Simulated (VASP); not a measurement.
# Li2Ca (Fd-3m) in VASP: a series of runs

The runs below take Li2Ca through single point, with PBEsol.

Everything below comes from runs of VASP 6.6.1. Logs are shortened: lines on timing, memory, paths and dates and some standing lists are left out, and cuts for length are marked.

### Step 1. The cell of the first run

It takes space group Fd-3m (No. 227, cubic). The conventional cell has a = 8.309 Å, b = 8.309 Å, c = 8.309 Å, α = 90.00°, β = 90.00°, γ = 90.00°. Li (site symmetry -3m) has 6 Li at 2.94 Å and 6 Ca at 3.44 Å within 3.9 Å. Within 4.5 Å of Ca (site symmetry -43m) lie 12 Li at 3.44 Å and 4 Ca at 3.60 Å.

### Step 2. Single point, PBEsol (23.90 Å³/atom)

INCAR

```
SYSTEM = Li2Ca
ALGO = Normal
EDIFF = 1E-6
ENCUT = 520
GGA = PS
ISIF = 2
ISMEAR = 0
LASPH = .TRUE.
LCHARG = .FALSE.
LREAL = .FALSE.
LWAVE = .FALSE.
NBANDS = 25
NELM = 80
PREC = Accurate
SIGMA = 0.1
```

KPOINTS

```
k-points
0
G
  8 8 8
  0 0 0
```

POSCAR

```
Li2Ca
1.0
    0.0000000000      4.1544079758      4.1544079758
    4.1544079758      0.0000000000      4.1544079758
    4.1544079758      4.1544079758      0.0000000000
Li Ca
4 2
Direct
    0.1250000000      0.1250000000      0.1250000000
    0.6250000000      0.1250000000      0.1250000000
    0.1250000000      0.1250000000      0.6250000000
    0.1250000000      0.6250000000      0.1250000000
    0.5000000000      0.5000000000      0.5000000000
    0.7500000000      0.7500000000      0.7500000000
```

Potentials or basis: VASP PAW PBE potentials, release 64 (Li_sv, Ca_sv).

On the command line:

```console
$ cat potpaw_PBE.64/Li_sv/POTCAR potpaw_PBE.64/Ca_sv/POTCAR > POTCAR
$ mpirun -np 1 vasp_std > vasp.out
```

OUTCAR:

```text
SYSTEM = Li2Ca
   EDIFF = 1E-6
   ENCUT = 520
   GGA = PS
   ISIF = 2
   ISMEAR = 0
   LASPH = .TRUE.
   LREAL = .FALSE.
   NELM = 80
   PREC = Accurate

 ion  position               nearest neighbor table
   1  0.125  0.125  0.125-
   2  0.625  0.125  0.125-
   3  0.125  0.125  0.625-
   4  0.125  0.625  0.125-
   5  0.500  0.500  0.500-
   6  0.750  0.750  0.750-

  LATTYP: Found a face centered cubic cell.
 ALAT       =     8.3088159516

  Lattice vectors:

 A1 = (   0.0000000000,   4.1544079758,   4.1544079758)
 A2 = (   4.1544079758,   0.0000000000,   4.1544079758)
 A3 = (   4.1544079758,   4.1544079758,   0.0000000000)

Analysis of symmetry for initial positions (statically):
=====================================================================
 Subroutine PRICEL returns:
 Original cell was already a primitive cell.

 Routine SETGRP: Setting up the symmetry group for a
 face centered cubic supercell.

 Subroutine GETGRP returns: Found 48 space group operations
 (whereof 24 operations were pure point group operations)
 out of a pool of 48 trial point group operations.

The static configuration has the point symmetry T_d .
 The point group associated with its full space group is O_h .

Analysis of symmetry for dynamics (positions and initial velocities):
=====================================================================
 Subroutine PRICEL returns:
 Original cell was already a primitive cell.

 Routine SETGRP: Setting up the symmetry group for a
 face centered cubic supercell.

 Subroutine GETGRP returns: Found 48 space group operations
 (whereof 24 operations were pure point group operations)
 out of a pool of 48 trial point group operations.

The dynamic configuration has the point symmetry T_d .
 The point group associated with its full space group is O_h .

 Subroutine INISYM returns: Found 48 space group operations
 (whereof 24 operations are pure point group operations),
 and found     1 'primitive' translations

----------------------------------------------------------------------------------------

                                     Primitive cell

  volume of cell :     143.4027

  direct lattice vectors                    reciprocal lattice vectors
     0.000000000  4.154407976  4.154407976    -0.120354092  0.120354092  0.120354092
     4.154407976  0.000000000  4.154407976     0.120354092 -0.120354092  0.120354092
     4.154407976  4.154407976  0.000000000     0.120354092  0.120354092 -0.120354092

  length of vectors
     5.875220103  5.875220103  5.875220103     0.208459402  0.208459402  0.208459402

  position of ions in fractional coordinates (direct lattice)
     0.125000000  0.125000000  0.125000000
     0.625000000  0.125000000  0.125000000
     0.125000000  0.125000000  0.625000000
     0.125000000  0.625000000  0.125000000
     0.500000000  0.500000000  0.500000000
     0.750000000  0.750000000  0.750000000

  ion indices of the primitive-cell ions
   primitive index   ion index
                 1           1
                 2           2
                 3           3
                 4           4
                 5           5
                 6           6

----------------------------------------------------------------------------------------

 KPOINTS: k-points

Automatic generation of k-mesh.
 Grid dimensions read from file:
 generate k-points for:    8    8    8

 Generating k-lattice:

  Cartesian coordinates                     Fractional coordinates (reciprocal lattice)
    -0.015044262  0.015044262  0.015044262     0.125000000  0.000000000  0.000000000
     0.015044262 -0.015044262  0.015044262     0.000000000  0.125000000  0.000000000
     0.015044262  0.015044262 -0.015044262     0.000000000  0.000000000  0.125000000

  Length of vectors
     0.026057425  0.026057425  0.026057425

  Shift w.r.t. Gamma in fractional coordinates (k-lattice)
     0.000000000  0.000000000  0.000000000

 Subroutine IBZKPT returns following result:
 ===========================================

 Found     29 irreducible k-points:

 Following reciprocal coordinates:
            Coordinates               Weight
  0.000000  0.000000  0.000000      1.000000
  0.125000  0.000000  0.000000      8.000000
  0.250000  0.000000  0.000000      8.000000
  0.375000  0.000000  0.000000      8.000000
  0.500000  0.000000  0.000000      4.000000
  0.125000  0.125000  0.000000      6.000000
[... 16 lines left out ...]
  0.500000  0.250000  0.125000     48.000000
 -0.375000  0.250000  0.125000     24.000000
 [... further k-points ...]
   k-points           NKPTS =     29   k-points in BZ     NKDIM =     29   number of bands    NBANDS=     25
   number of dos      NEDOS =    301   number of ions     NIONS =      6
   total plane-waves  NPLWV = 110592
   dimension x,y,z NGX =    48 NGY =   48 NGZ =   48
   dimension x,y,z NGXF=    96 NGYF=   96 NGZF=   96
   ions per type =               4   2
   NGX,Y,Z   is equivalent  to a cutoff of  13.58, 13.58, 13.58 a.u.
   NGXF,Y,Z  is equivalent  to a cutoff of  27.16, 27.16, 27.16 a.u.
 SYSTEM =  Li2Ca
   PREC   = accura    normal or accurate (medium, high low for compatibility)
   ISTART =      0    job   : 0-new  1-cont  2-samecut
   ICHARG =      2    charge: 1-file 2-atom 10-const
   ISPIN  =      1    spin polarized calculation?
   LNONCOLLINEAR =      F non collinear calculations
   LSORBIT =      F    spin-orbit coupling
   LASPH  =      T    aspherical Exc in radial PAW
   ENCUT  =  520.0 eV  38.22 Ry    6.18 a.u.  10.92 10.92 10.92*2*pi/ulx,y,z
   NELM   =     80;   NELMIN=  2; NELMDL= -5     # of ELM steps
   EDIFF  = 0.1E-05   stopping-criterion for ELM
   LREAL  =      F    real-space projection
   EDIFFG = 0.1E-04   stopping-criterion for IOM
   NSW    =      0    number of steps for IOM
   IBRION =     -1    ionic relax: 0-MD 1-quasi-New 2-CG
   NFREE  =      0    steps in history (QN), initial steepest desc. (CG)
   ISIF   =      2    stress and relaxation
   ISYM   =      2    0-nonsym 1-usesym 2-fastsym
   POTIM  = 0.5000    time-step for ionic-motion
   TEBEG  =    0.0;   TEEND  =   0.0 temperature during run
   PSTRESS=    0.0 pullay stress
   NELECT =      32.0000    total number of electrons
   NUPDOWN=      -1.0000    fix difference up-down
   EMIN   =  10.00;   EMAX   =-10.00  energy-range for DOS
   EFERMI =   0.00;   METHOD = LEGACY
   ISMEAR =     0;   SIGMA  =   0.10  broadening in eV -4-tet -1-fermi 0-gaus
   EFERMI_NEDOS =   21; number of points for ismear=-14 and -15
   IALGO  =     38    algorithm
   IMIX   =      4    mixing-type and parameters
     AMIX     =   0.40;   BMIX     =  1.00
     AMIX_MAG =   1.60;   BMIX_MAG =  1.00
  volume/ion in A,a.u.               =      23.90       161.29
  Fermi-wavevector in a.u.,A,eV,Ry     =   0.992977  1.876454 13.415379  0.986003
  Thomas-Fermi vector in A             =   2.124826
   LORBIT       =      0    0 simple, 1 ext, 2 COOP (PROOUT), +10 PAW based schemes
   GGA     = PS    functional components
   LHFCALC =     F    Hartree Fock is set to
   AEXX    =    0.0000 exact exchange contribution
   IVDW    =     0    specifies the selected vdW correction
   LEPSILON=     F    determine dielectric tensor
   LRPA    =     F    only Hartree local field effects (RPA)
 non-spin polarized calculation
 Gauss-broadening in eV      SIGMA  =   0.10
  energy-cutoff  :      520.00
  volume of cell :      143.40
 maximum number of plane-waves:      3895
 NGX is ok and might be reduce to    48
   NGX = 21   NGY = 21   NGZ = 21

 number of electron      32.0000029 magnetization

 Free energy of the ion-electron system (eV)
  ---------------------------------------------------
  ext. energy  EPLUGINS =         0.00000000
  ---------------------------------------------------
  free energy    TOTEN  =       -12.08820255 eV

  energy without entropy =      -12.06432807  energy(sigma->0) =      -12.07626531

 E-fermi :   1.8412     XC(G=0):  -7.8402

 val. band max:        1.8333732910   @ k =   0.1250   0.1250   0.0000
 cond. band min:       1.8529693340   @ k =  -0.2500   0.2500   0.0000
 fundamental gap:      0.0195960430
 Fermi energy:         1.8411747221

 k-point     1 :       0.0000    0.0000    0.0000
  band No.  band energies     occupation
      1     -43.7625      2.00000
      2     -43.7415      2.00000
      3     -43.7415      2.00000
      4     -43.7415      2.00000
      5     -39.7755      2.00000
      6     -39.7477      2.00000
[... 17 lines left out ...]
     24       5.6841      0.00000
     25       5.6845      0.00000

 k-point     2 :       0.1250    0.0000    0.0000
  band No.  band energies     occupation
      1     -43.7618      2.00000
      2     -43.7421      2.00000
      3     -43.7415      2.00000
      4     -43.7415      2.00000
      5     -39.7747      2.00000
      6     -39.7485      2.00000
[... 17 lines left out ...]
     24       5.6460      0.00000
     25       5.8297      0.00000

 k-point     3 :       0.2500    0.0000    0.0000
  band No.  band energies     occupation
      1     -43.7601      2.00000
      2     -43.7437      2.00000
      3     -43.7415      2.00000
      4     -43.7415      2.00000
      5     -39.7726      2.00000
      6     -39.7506      2.00000
[... 17 lines left out ...]
     24       5.4297      0.00000
     25       5.4303      0.00000

 k-point     4 :       0.3750    0.0000    0.0000
  band No.  band energies     occupation
      1     -43.7582      2.00000
      2     -43.7457      2.00000
      3     -43.7416      2.00000
      4     -43.7416      2.00000
      5     -39.7700      2.00000
      6     -39.7533      2.00000
[... 17 lines left out ...]
     24       5.0902      0.00000
     25       5.5775      0.00000

 k-point     5 :       0.5000    0.0000    0.0000
  band No.  band energies     occupation
      1     -43.7571      2.00000
      2     -43.7467      2.00000
      3     -43.7416      2.00000
      4     -43.7416      2.00000
      5     -39.7686      2.00000
      6     -39.7547      2.00000
[... 17 lines left out ...]
     24       4.9330      0.00000
     25       5.8302      0.00000

 k-point     6 :       0.1250    0.1250    0.0000
  band No.  band energies     occupation
      1     -43.7616      2.00000
      2     -43.7423      2.00000
      3     -43.7415      2.00000
      4     -43.7415      2.00000
      5     -39.7745      2.00000
      6     -39.7488      2.00000
[... 17 lines left out ...]
     24       5.6587      0.00000
     25       5.9779      0.00000
[... 393 lines left out ...]
 k-point    21 :       0.5000    0.5000    0.0000
  band No.  band energies     occupation
      1     -43.7519      2.00000
      2     -43.7519      2.00000
      3     -43.7417      2.00000
      4     -43.7417      2.00000
      5     -39.7616      2.00000
      6     -39.7616      2.00000
[... 17 lines left out ...]
     24       4.8616      0.00000
     25       4.8847      0.00000

 k-point    22 :       0.3750    0.2500    0.1250
  band No.  band energies     occupation
      1     -43.7588      2.00000
      2     -43.7452      2.00000
      3     -43.7416      2.00000
      4     -43.7416      2.00000
      5     -39.7707      2.00000
      6     -39.7525      2.00000
[... 17 lines left out ...]
     24       5.4351      0.00000
     25       5.4680      0.00000

 k-point    23 :       0.5000    0.2500    0.1250
  band No.  band energies     occupation
      1     -43.7567      2.00000
      2     -43.7472      2.00000
      3     -43.7416      2.00000
      4     -43.7416      2.00000
      5     -39.7681      2.00000
      6     -39.7552      2.00000
[... 17 lines left out ...]
     24       5.0924      0.00000
     25       5.3827      0.00000

 k-point    24 :      -0.3750    0.2500    0.1250
  band No.  band energies     occupation
      1     -43.7556      2.00000
      2     -43.7483      2.00000
      3     -43.7417      2.00000
      4     -43.7416      2.00000
      5     -39.7666      2.00000
      6     -39.7567      2.00000
[... 17 lines left out ...]
     24       4.8079      0.00000
     25       5.4077      0.00000

 [... further k-points ...]

------------------------ aborting loop because EDIFF is reached ----------------------------------------

  FORCE on cell =-STRESS in cart. coord.  units (eV):
  Direction    XX          YY          ZZ          XY          YZ          ZX
  --------------------------------------------------------------------------------------
  -------------------------------------------------------------------------------------
  Total        2.3166895      2.3166895      2.3166895     -0.0000000      0.0000000     -0.0000000
  in kB       25.8833794     25.8833794     25.8833794     -0.0000000      0.0000000     -0.0000000
  external PRESSURE =      25.8833794 kB  Pullay stress =       0.0000000 kB

 VOLUME and BASIS-vectors are now :
 -----------------------------------------------------------------------------
  energy-cutoff  :      520.00
  volume of cell :      143.40
      direct lattice vectors                 reciprocal lattice vectors
     0.000000000  4.154407976  4.154407976    -0.120354092  0.120354092  0.120354092
     4.154407976  0.000000000  4.154407976     0.120354092 -0.120354092  0.120354092
     4.154407976  4.154407976  0.000000000     0.120354092  0.120354092 -0.120354092

 POSITION                                       TOTAL-FORCE (eV/Angst)
 -----------------------------------------------------------------------------------
      1.03860      1.03860      1.03860         0.000000      0.000000      0.000000
      1.03860      3.11581      3.11581         0.000000      0.000000      0.000000
      3.11581      3.11581      1.03860         0.000000      0.000000      0.000000
      3.11581      1.03860      3.11581         0.000000      0.000000     -0.000000
      4.15441      4.15441      4.15441         0.000000      0.000000      0.000000
      6.23161      6.23161      6.23161        -0.000000     -0.000000     -0.000000
 -----------------------------------------------------------------------------------
    total drift:                               -0.000000      0.000000      0.000000

  FREE ENERGIE OF THE ION-ELECTRON SYSTEM (eV)
  ---------------------------------------------------
  free  energy   TOTEN  =       -12.0882025543 eV

  energy  without entropy=      -12.0643280718  energy(sigma->0) =      -12.07626531
```

Run time: 46 s. Hardware: 1 thread of Intel Xeon 6975P-C (Granite Rapids), shared host; peak memory 0.36 GiB.

Results:

```yaml
Free_energy: -12.0882 eV
Band_gap_on_the_k_mesh: zero (bands 16 and 17 overlap by 0.50 eV)
```

Caveat: the cutoff is under 1.25 times the usual one of these potentials, so pressure, stress and relaxed cells hold a basis-set (Pulay) error; the PAW data sets were made with another functional, which shifts forces and pressure a little.

(Continued in part 2 of 3.)

The gap in the log of VASP goes by the Fermi energy; the results here count the filled bands.